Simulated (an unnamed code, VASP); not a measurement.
**Al2Si6O15 (amorphous 86SiO2-14Al2O3 (mol %)) in two plane-wave programs**

One calculation is typed for both programs; each brings its own data sets. How far apart do they land? Of the first pair: The structure shown is the start of the unnamed-code relaxation below; VASP solves that cell, so the two are compared at the walk's first step.

Calculated with the unnamed code; plane waves, with VASP 6.6.1 beside it; PBE.

## (1) The starting structure

The cell holds 92 atoms: 24 Si, 8 Al and 60 O. Cell: a = 10.943 Å, b = 10.943 Å, c = 10.943 Å, α = 90.0°, β = 90.0°, γ = 90.0°. As first built, before any earlier steps moved the atoms or strained the cell (in the runner's words): 92 atoms (24 Si, 8 Al, 60 O) placed at random at 2.34 g/cm^3, melted at 5000 K for 10 ps at fixed volume with the Morse and Coulomb pair potential with partial charges (Pedone, Malavasi, Menziani, Cormack and Segre, J. Phys. Chem. B 110, 11780 (2006)). Quenched from 5000 K to 300 K at 50 K/ps and fixed volume, held 5 ps, then minimised at fixed cell.

## (2) the unnamed code: relaxation, PBE

The unnamed code runs on its default PAW (the set named soft_2) files.

The two programs are compared at the cell with which this relaxation starts, whose forces are those of its first step.

Contents of input.yaml:

```yaml
crystal:
  lattice:
    - [10.9431, 0.0, 0.0]
    - [0.0, 10.9431, 0.0]
    - [0.0, 0.0, 10.9431]
  atoms:
    - { symbol: Si, position: [0.42417, 0.62411, 0.17749] }
    - { symbol: Si, position: [0.1997, 0.79601, 0.89907] }
    - { symbol: Si, position: [0.72752, 0.82309, 0.98406] }
    - { symbol: Si, position: [0.84888, 0.52447, 0.35694] }
    - { symbol: Si, position: [0.43021, 0.64735, 0.89968] }
    - { symbol: Si, position: [0.77026, 0.1272, 0.73306] }
    - { symbol: Si, position: [0.79161, 0.96894, 0.35142] }
    - { symbol: Si, position: [0.0607, 0.9038, 0.26029] }
    - { symbol: Si, position: [0.31961, 0.41009, 0.81536] }
    - { symbol: Si, position: [0.98948, 0.40332, 0.14031] }
    - { symbol: Si, position: [0.38462, 0.93197, 0.58888] }
    - { symbol: Si, position: [0.56227, 0.38913, 0.11055] }
    - { symbol: Si, position: [0.395, 0.19294, 0.96775] }
    - { symbol: Si, position: [0.66202, 0.73341, 0.26313] }
    - { symbol: Si, position: [0.54118, 0.991, 0.825] }
    - { symbol: Si, position: [0.0608, 0.47226, 0.73604] }
    - { symbol: Si, position: [0.62994, 0.19566, 0.30384] }
    - { symbol: Si, position: [0.14535, 0.82912, 0.51854] }
    - { symbol: Si, position: [0.37684, 0.17634, 0.4219] }
    - { symbol: Si, position: [0.1699, 0.04419, 0.0313] }
    - { symbol: Si, position: [0.718, 0.33917, 0.53884] }
    - { symbol: Si, position: [0.45304, 0.42769, 0.56012] }
    - { symbol: Si, position: [0.14625, 0.65247, 0.1479] }
    - { symbol: Si, position: [0.13269, 0.30038, 0.34957] }
    - { symbol: Al, position: [0.1179, 0.55786, 0.45738] }
    - { symbol: Al, position: [0.91258, 0.03519, 0.90502] }
    - { symbol: Al, position: [0.93662, 0.9666, 0.60482] }
    - { symbol: Al, position: [0.87829, 0.3387, 0.86841] }
    - { symbol: Al, position: [0.98189, 0.24494, 0.59694] }
    - { symbol: Al, position: [0.69058, 0.55142, 0.89276] }
[... 56 atom lines left out ...]
    - { symbol: O, position: [0.97322, 0.58909, 0.39849] }
    - { symbol: O, position: [0.1309, 0.90171, 0.3907] }
    - { symbol: O, position: [0.48259, 0.28704, 0.03834] }
    - { symbol: O, position: [0.04976, 0.0769, 0.95472] }
    - { symbol: O, position: [0.67176, 0.25148, 0.43287] }
    - { symbol: O, position: [0.21056, 0.69668, 0.47312] }
kpoints:
  mp_grid: { grid: [1, 1, 1] }
hamiltonian:
  xc: pbe
scf:
  occupations: { method: fermi_dirac, width: 0.025 }
output:
  forces: true
relax:
  f_tol: 0.04
  max_steps: 250
  cell: {}
```

On the command line:

```sh
> dft run input.yaml --threads 4 --pin off --max-ram 8192MiB --backend cpu --events-out ev --progress --plain --runs-dir out
```

Numbers of over 12 decimals in the logs are rounded to 6 here.

Output:

```text
Engine: dft, aarch64-unknown-linux-gnu
Pseudopotentials: kind: paw
Pseudopotential: Si, paw, valence charge 4, recommended cutoff 420 eV (normal), Si.paw
Pseudopotential: Al, paw, valence charge 3, recommended cutoff 420 eV (normal), Al.paw
Pseudopotential: O, paw, valence charge 6, recommended cutoff 420 eV (normal), O.paw
Functional definition: PBE
  parameter kappa = 0.804
  parameter beta = 0.066725
  exchange = pbe_x(kappa = kappa, mu = beta*pi^2/3)
  correlation = pbe_c(beta = beta)
Crystal: 92 atoms, lattice volume = 1310.452 Å³
Basis set: ecut = 420 eV, 25677 PW (Γ), exchange–correlation on 150×150×150 points (8 copies of the dense FFT grid, shifted against one another)
Bands: 332, of which v1, the nominal top of the filled ones, is band 240 counted from 1 (239 counted from 0)
Symmetry: 1 space group operations
Space group: P1 (ITA 1), of the structure as read, at distance tolerance 1.1e-4 Å
k-points: 1
Non-local potential: Si, projectors of the file, l = 0: 2, l = 1: 2, l = 2: 2
Non-local potential: Al, projectors of the file, l = 0: 2, l = 1: 2, l = 2: 1
Non-local potential: O, projectors of the file, l = 0: 2, l = 1: 2, l = 2: 1
PAW form: soft (Blöchl's): semilocal exchange-correlation on the pseudo side does not see the compensation charge
PAW one-centre angular grid: Si, 110 points (default); XC on 64 Gauss nodes
PAW one-centre angular grid: Al, 110 points (default); XC on 64 Gauss nodes
PAW one-centre angular grid: O, 110 points (default); XC on 64 Gauss nodes
Initial density: superposition of atomic densities (neutral atoms: chi_scale 0, normalization atom), corrected by the library's trained network
Initial wavefunctions: pseudopotential atomic-orbital guess
Functional: x = pbe(κ = 0.804, μ = 0.219515), c = pbe(β = 0.066725)
SCF iter   1: F=—  HF=-53702.338299 eV  |F-HF|=—  |Δ(HF+E_count)|=         —  Δρ=2.24e-3  dr2=1.18e-1  ethr=1.77e-3  ⟨swp⟩=6.0  Hψ=1595  notcnv=0  defer=52
preconditioner: auto → Resta (q_TF=auto, 2.308 Å⁻¹)  ε∞=3.0  [insulator: Δε(μ)=3.280 eV  Ē_g=16.034 eV  σ=0.025 eV  W_gap=1.00  n_scr=256 (ndim 8)  ℏωp=22.5 eV  f_vac=0.201  D(μ)=0.00/eV (n_scr^D=0)  ε∞_Penn≈3.0]
SCF iter   2: F=—  HF=-53702.329466 eV  |F-HF|=—  |Δ(HF+E_count)|=   8.83e-3  Δρ=1.15e-3  dr2=3.02e-2  ethr=2.45e-5  ⟨swp⟩=2.0  Hψ=546  notcnv=0  defer=88
SCF iter   3: F=—  HF=-53702.328221 eV  |F-HF|=—  |Δ(HF+E_count)|=   1.24e-3  Δρ=5.96e-4  dr2=6.98e-3  ethr=6.30e-6  ⟨swp⟩=2.0  Hψ=428  notcnv=0  defer=88
SCF iter   4: F=—  HF=-53702.326966 eV  |F-HF|=—  |Δ(HF+E_count)|=   1.25e-3  Δρ=1.93e-4  dr2=6.31e-4  ethr=1.45e-6  ⟨swp⟩=2.0  Hψ=485  notcnv=0  defer=88
SCF iter   5: F=—  HF=-53702.326980 eV  |F-HF|=—  |Δ(HF+E_count)|=   1.36e-5  Δρ=1.08e-4  dr2=1.29e-4  ethr=1.31e-7  ⟨swp⟩=2.0  Hψ=481  notcnv=0  defer=88
SCF iter   6: F=—  HF=-53702.326971 eV  |F-HF|=—  |Δ(HF+E_count)|=   8.69e-6  Δρ=3.37e-5  dr2=1.29e-5  ethr=2.68e-8  ⟨swp⟩=2.0  Hψ=483  notcnv=0  defer=88
SCF iter   7: F=—  HF=-53702.325217 eV  |F-HF|=—  |Δ(HF+E_count)|=   1.75e-3  Δρ=1.11e-5  dr2=1.68e-6  ethr=2.69e-9  ⟨swp⟩=2.0  Hψ=572  notcnv=0  defer=88
SCF iter   8: F=—  HF=-53702.325218 eV  |F-HF|=—  |Δ(HF+E_count)|=   9.62e-7  Δρ=7.51e-6  dr2=5.95e-7  ethr=3.50e-10  ⟨swp⟩=2.0  Hψ=484  notcnv=0  defer=88
SCF iter   9: F=-53702.325218 eV  HF=-53702.325218 eV  |F-HF|=9.49e-9  |Δ(HF+E_count)|=   7.44e-8  Δρ=1.49e-6  dr2=3.04e-8  ethr=2.08e-11  ⟨swp⟩=3.0  Hψ=1061  notcnv=0
SCF 1 converged in 9 iterations: F = -53702.325218 eV  dr2 = 3.04e-8
  greatest PAW one-centre occupation: 0.866 electrons in one spin orbital (limit 2), on the O atom at site 37 (counted from 0), in its partial waves of l = 0
relax step   1: F+E_penalty+E_count = -53702.32521798 eV  Δ(F+E_penalty+E_count) = +0.000e0 eV  max|allowed force component| = 2.420e0 eV/Å  Δτ_max = 0.0000 Å  P = +3.623 GPa  Ω = 1310.452 Å³  (9 SCF iters, dr2 threshold 1.00e-7 eV, accepted)
Crystal: 92 atoms, lattice volume = 1321.559 Å³
Basis set: ecut = 420 eV, 25771 PW (Γ), exchange–correlation on 150×150×150 points (8 copies of the dense FFT grid, shifted against one another)
Initial density: handed on by an earlier stage of this run
Initial wavefunctions: those handed on with the density
iter 1 solved again at ethr=6.83e-5 eV; its pass at ethr=3.10e-3 eV (dr2=3.28e-1 eV) is discarded
SCF iter   1: F=—  HF=-53704.087750 eV  |F-HF|=—  |Δ(HF+E_count)|=         —  Δρ=5.60e-3  dr2=3.32e-1  ethr=6.83e-5  ⟨swp⟩=7.0  Hψ=1655  notcnv=0  defer=1
preconditioner: auto → Resta (q_TF=auto, 2.305 Å⁻¹)  ε∞=3.0  [insulator: Δε(μ)=3.340 eV  Ē_g=15.964 eV  σ=0.025 eV  W_gap=1.00  n_scr=256 (ndim 8)  ℏωp=22.4 eV  f_vac=0.205  D(μ)=0.00/eV (n_scr^D=0)  ε∞_Penn≈3.0]
SCF iter   2: F=—  HF=-53704.016230 eV  |F-HF|=—  |Δ(HF+E_count)|=   7.15e-2  Δρ=2.75e-3  dr2=7.70e-2  ethr=6.83e-5  ⟨swp⟩=3.0  Hψ=569  notcnv=0  defer=88
[...]
atom  82  O      0.00476215    -0.00868677    -0.00290215
  atom  83  O     -0.00142550     0.00857925    -0.00363783
  atom  84  O     -0.00021314     0.00199604    -0.00092391
  atom  85  O     -0.00257968    -0.00082728    -0.00362997
  atom  86  O      0.00203029    -0.00204119     0.00155065
  atom  87  O     -0.00170698    -0.00372569    -0.00100436
  atom  88  O     -0.00005556     0.00201955    -0.00186228
  atom  89  O      0.00196877    -0.00052177    -0.00363032
  atom  90  O      0.00543059     0.00154684     0.00134260
  atom  91  O      0.00094727    -0.00280986    -0.00164619
  atom  92  O     -0.00138232     0.00204938     0.00016000
  max |Σ_I F_I| component: 5.60e-5 eV/Å
--- Stress (GPa, compression-positive) ---
        0.013516      -0.000294      -0.023480
       -0.000295      -0.014639       0.009672
       -0.023488       0.009674       0.015444
  P = ⅓ Tr σ = 0.0048 GPa (0.048 kbar)
--- Relaxed structure (31 steps of the walk, 24 accepted, 2 SCFs on fresh bases) ---
  F+E_penalty+E_count = -53706.94045817 eV   max|allowed force component| = 3.222e-2 eV/Å   (the final SCF, on the basis selected at the relaxed cell)
  cell:  # Å, volume = 1280.1445 Å³
    - [11.044311, 0.123134, -0.265430]
    - [0.123134, 10.538952, 0.179869]
    - [-0.265430, 0.179869, 11.009218]
  atoms:
    - { symbol: Si, position: [0.432259, 0.637443, 0.174024] }
    - { symbol: Si, position: [0.204273, 0.797733, 0.912672] }
    - { symbol: Si, position: [0.739321, 0.822462, 0.963700] }
    - { symbol: Si, position: [0.842721, 0.521227, 0.331645] }
    - { symbol: Si, position: [0.421902, 0.644179, 0.897839] }
    - { symbol: Si, position: [0.757443, 0.122361, 0.731998] }
    - { symbol: Si, position: [0.804264, 0.977825, 0.323508] }
    - { symbol: Si, position: [0.063438, 0.912490, 0.255886] }
    - { symbol: Si, position: [0.328428, 0.416489, 0.793043] }
    - { symbol: Si, position: [1.003297, 0.396886, 0.160051] }
    - { symbol: Si, position: [0.380589, 0.921703, 0.581670] }
    - { symbol: Si, position: [0.549155, 0.394994, 0.112673] }
    - { symbol: Si, position: [0.391193, 0.195048, 0.960063] }
    - { symbol: Si, position: [0.672033, 0.744548, 0.243099] }
    - { symbol: Si, position: [0.539059, 1.002963, 0.812711] }
    - { symbol: Si, position: [0.048803, 0.486412, 0.746286] }
    - { symbol: Si, position: [0.617403, 0.189102, 0.302452] }
    - { symbol: Si, position: [0.134897, 0.839171, 0.523228] }
    - { symbol: Si, position: [0.385772, 0.177904, 0.422178] }
    - { symbol: Si, position: [0.182902, 0.044186, 0.036870] }
    - { symbol: Si, position: [0.723059, 0.329168, 0.516821] }
    - { symbol: Si, position: [0.472476, 0.431210, 0.551452] }
    - { symbol: Si, position: [0.158183, 0.653980, 0.162165] }
    - { symbol: Si, position: [0.129719, 0.297587, 0.395040] }
    - { symbol: Al, position: [0.073343, 0.562385, 0.477330] }
    - { symbol: Al, position: [0.964312, 0.012340, 0.854445] }
    - { symbol: Al, position: [0.915922, 0.964674, 0.593519] }
    - { symbol: Al, position: [0.887494, 0.321460, 0.894675] }
    - { symbol: Al, position: [0.984949, 0.230621, 0.643384] }
    - { symbol: Al, position: [0.680231, 0.542648, 0.898411] }
    - { symbol: Al, position: [0.944084, 0.725870, 0.878533] }
    - { symbol: Al, position: [0.339888, 0.679306, 0.428998] }
    - { symbol: O, position: [0.629414, 0.317916, 0.220521] }
    - { symbol: O, position: [0.448772, 0.484388, 0.181502] }
    - { symbol: O, position: [0.429303, 0.300831, 0.493752] }
    - { symbol: O, position: [0.103403, 0.514313, 0.161868] }
    - { symbol: O, position: [0.621605, 0.418361, 0.574818] }
    - { symbol: O, position: [0.193732, 0.462241, 0.747168] }
    - { symbol: O, position: [0.409330, 0.811113, 0.488143] }
    - { symbol: O, position: [0.00328673, 0.069571, 0.695353] }
    - { symbol: O, position: [0.175228, 0.691740, 0.020387] }
    - { symbol: O, position: [0.875699, 0.452799, 0.206884] }
    - { symbol: O, position: [0.282730, 0.155136, 0.047586] }
    - { symbol: O, position: [0.464094, 0.924966, 0.710162] }
    - { symbol: O, position: [0.722140, 0.606191, 0.291278] }
    - { symbol: O, position: [0.430724, 0.549406, 0.462910] }
    - { symbol: O, position: [0.297749, 0.663225, 0.245059] }
    - { symbol: O, position: [0.418923, 0.443684, 0.685153] }
    - { symbol: O, position: [0.804943, 0.238221, 0.629293] }
    - { symbol: O, position: [0.428335, 0.696836, 0.037244] }
    - { symbol: O, position: [0.398071, 0.059428, 0.518502] }
    - { symbol: O, position: [0.783771, 0.683244, 0.906829] }
    - { symbol: O, position: [0.524263, 0.727588, 0.250288] }
    - { symbol: O, position: [0.813982, 0.413312, 0.439623] }
    - { symbol: O, position: [0.475280, 0.149050, 0.309813] }
    - { symbol: O, position: [0.147596, 0.999816, 0.173452] }
[...]
- { symbol: O, position: [0.459047, 0.067661, 0.913978] }
    - { symbol: O, position: [0.310290, 0.735678, 0.831999] }
    - { symbol: O, position: [0.951756, 0.606862, 0.379046] }
    - { symbol: O, position: [0.118883, 0.922103, 0.395129] }
    - { symbol: O, position: [0.484841, 0.284166, 0.033200] }
    - { symbol: O, position: [0.063905, 0.083439, 0.954050] }
    - { symbol: O, position: [0.664083, 0.215970, 0.441802] }
    - { symbol: O, position: [0.184801, 0.692730, 0.483951] }
```

Wall time 6.1 min (4 threads of Arm Neoverse V2, shared host); peak memory 1.5 GiB.

## (3) VASP: single point, PBE, start cell, pair 1

The same cell, functional, mesh and smearing now go to VASP, with its own data sets.

Lines of VASP's logs that name or quote its potential files are left out.

Contents of INCAR:

```
SYSTEM = Al2Si6O15
PREC = Accurate
ENCUT = 520
EDIFF = 1E-06
NELM = 120
ISMEAR = -1
SIGMA = 0.025
LREAL = Auto
ALGO = Normal
GGA = PE
NBANDS = 304
LORBIT = 11
LWAVE = .FALSE.
LCHARG = .FALSE.
ISIF = 2
LASPH = .TRUE.
GGA_COMPAT = .FALSE.
EFERMI = MIDGAP
NCORE = 2
```

Contents of POSCAR:

```
Al2Si6O15
1.0
   10.9431000000      0.0000000000      0.0000000000
    0.0000000000     10.9431000000      0.0000000000
    0.0000000000      0.0000000000     10.9431000000
Si Al O
24 8 60
Direct
    0.4241668266      0.6241101699      0.1774908390
    0.1996966125      0.7960084437      0.8990688196
    0.7275177966      0.8230940044      0.9840630169
    0.8488819439      0.5244674727      0.3569372481
    0.4302071625      0.6473485575      0.8996810776
    0.7702570570      0.1272034433      0.7330555327
    0.7916129799      0.9689393316      0.3514177884
    0.0606957809      0.9038023960      0.2602918734
    0.3196077894      0.4100940319      0.8153631055
    0.9894819567      0.4033226417      0.1403075911
    0.3846167905      0.9319662618      0.5888824922
    0.5622721167      0.3891310506      0.1105536822
    0.3949977611      0.1929434986      0.9677513684
    0.6620244720      0.7334119217      0.2631338469
    0.5411812009      0.9909988943      0.8250038837
    0.0607963009      0.4722610595      0.7360437170
    0.6299403277      0.1956575376      0.3038444317
    0.1453518656      0.8291160640      0.5185367949
    0.3768402007      0.1763394285      0.4219005583
    0.1698970127      0.0441922307      0.0312982610
    0.7179958147      0.3391726293      0.5388418273
    0.4530434703      0.4276941634      0.5601155066
    0.1462474070      0.6524659374      0.1479014173
    0.1326863503      0.3003810620      0.3495718763
    0.1179007777      0.5578583765      0.4573841051
    0.9125841855      0.0351911250      0.9050177738
    0.9366175946      0.9665999580      0.6048194753
    0.8782886020      0.3386974441      0.8684102311
    0.9818881304      0.2449397337      0.5969423655
    0.6905812795      0.5514159607      0.8927634765
[... 56 atom lines left out ...]
    0.9732159991      0.5890926703      0.3984885453
    0.1309044055      0.9017097532      0.3907028173
    0.4825872011      0.2870393216      0.0383437965
    0.0497573814      0.0768977712      0.9547203261
    0.6717566320      0.2514826694      0.4328663724
    0.2105619066      0.6966764445      0.4731200482
```

Contents of KPOINTS:

```
Automatic mesh
0
Gamma
1 1 1
0 0 0
```

The projector-augmented-wave data sets are Si, Al and O (PBE family, release 64).

On the command line:

```sh
> mpirun -np 8 vasp_gam
```

Output:

```text
[banner, memory and clock lines left out]
running    8 mpi-ranks, on    1 nodes
[...]
LDA part: xc-table for (Slater+PW92), standard interpolation
 POSCAR, INCAR and KPOINTS ok, starting setup
[...]
entering main loop
       N       E                     dE             d eps       ncg     rms          rms(c)
DAV:   1     0.435812329195E+04    0.43581E+04   -0.28194E+05   624   0.153E+03
DAV:   2    -0.420156461983E+03   -0.47783E+04   -0.46272E+04   752   0.371E+02
DAV:   3    -0.803599353609E+03   -0.38344E+03   -0.38102E+03   720   0.113E+02
DAV:   4    -0.811302701309E+03   -0.77033E+01   -0.76715E+01   720   0.173E+01
[...]
DAV:  19    -0.704041245186E+03    0.14515E-05   -0.11368E-05   720   0.744E-03    0.120E-02
DAV:  20    -0.704041243731E+03    0.14544E-05   -0.45784E-06   624   0.494E-03    0.608E-03
DAV:  21    -0.704041243407E+03    0.32460E-06   -0.65036E-07   456   0.266E-03
   1 F= -.70404124E+03 E0= -.70404124E+03  d E =0.000000E+00
```

Parts of OUTCAR (step 3):

```text
  Total       31.9278276     26.7661206     32.4961223     11.0776949     11.1493816     -3.3603478
  in kB       39.0354193     32.7246424     39.7302245     13.5437484     13.6313937     -4.1084094
  external PRESSURE =      37.1634287 kB  Pullay stress =       0.0000000 kB

 POSITION                                       TOTAL-FORCE (eV/Angst)
 -----------------------------------------------------------------------------------
      4.64170      6.82970      1.94230         0.257671     -0.602227     -2.376000
      2.18530      8.71080      9.83860        -0.258567     -1.207644      1.850440
      7.96130      9.00720     10.76870         0.212316      0.940152      0.140098
      9.28940      5.73930      3.90600         1.300853     -0.141187     -0.181113
      4.70780      7.08400      9.84530        -1.102548     -1.106333      1.159706
      8.42900      1.39200      8.02190         1.275974     -0.583555      0.016114
      8.66270     10.60320      3.84560         0.809275      0.082169      0.722042
      0.66420      9.89040      2.84840         0.217397     -1.282799      0.410027
      3.49750      4.48770      8.92260         0.646329      1.050096     -0.317894
[...]
7.55710      6.03420      9.76960        -0.817781     -0.383009      0.849620
     10.27870      7.78010      9.23430         0.686402      0.048724      0.367696
      4.16750      7.51640      4.82830        -0.778763      0.450448      0.198791
      6.94530      3.34030      2.26600         1.007821      0.000976     -0.123268
[...]
-----------------------------------------------------------------------------------
    total drift:                               -0.002069     -0.002898     -0.009348

  FREE ENERGIE OF THE ION-ELECTRON SYSTEM (eV)
  ---------------------------------------------------
  free  energy   TOTEN  =      -704.0412434067 eV

  energy  without entropy=     -704.0412434067  energy(sigma->0) =     -704.04124341

[... 3 further parts left out ...]
[key lines of the parts left out:]
E-fermi :   3.0633
```

The run ends at a pressure of 3.72 GPa, with forces up to 2.5 eV/Å.

## (4) Comparison

Known differences besides the potentials themselves: the cutoff is 420 eV in the unnamed code and 520 eV in VASP (PREC = Accurate, projectors in real space). Total energies have different zeros and are not compared.

Forces on 9 of the 92 atoms, those with the largest forces and the largest differences (eV/Å; atoms numbered as in POSCAR):

| atom | unnamed code x, y, z | VASP x, y, z |
| --- | --- | --- |
| Si1 | 0.267, -0.619, -2.421 | 0.258, -0.602, -2.376 |
| Si2 | -0.275, -1.207, 1.883 | -0.259, -1.208, 1.850 |
| Si4 | 1.375, -0.138, -0.190 | 1.301, -0.141, -0.181 |
| Si10 | 0.365, 1.047, 1.806 | 0.367, 1.046, 1.783 |
| Si20 | -0.421, -2.176, -0.765 | -0.390, -2.158, -0.734 |
| Si24 | -0.647, 1.978, 1.421 | -0.633, 1.914, 1.388 |
| O59 | -2.326, -0.282, -0.105 | -2.364, -0.312, -0.090 |
| O65 | 1.246, 0.855, -1.250 | 1.312, 0.846, -1.264 |
| O87 | -0.275, 0.900, 0.258 | -0.200, 0.925, 0.280 |

The forces differ by 21 meV/Å r.m.s., which is 2.8 % of the r.m.s. force of 0.752 eV/Å (both taken over all components).

## (5) the unnamed code: relaxation, PBE

This run makes the geometry at which the two programs are then compared. The cell compared in this pair holds 1280.14 Å³, against 1310.45 Å³ for the pair before.

The structure compared here is the end of the unnamed-code relaxation.

This is the run of step 2 again, met here at its other cell.

(Part 1 of 2 ends here.)

[Lines on the potential files, build, host, timing and source positions are cut from VASP's logs without a mark.]

[Logs are printed without paths, hosts, clocks, repeated set-up lines and the standing remarks that a program may print on its own settings, such as how far it seeks lower states.]

[Hosts, paths, dates, database ids (printed as entryN), source tags and the programs' standing remarks are cut or masked in the printed files.]

[VASP runs that did not converge can be left out without a line of their own.]
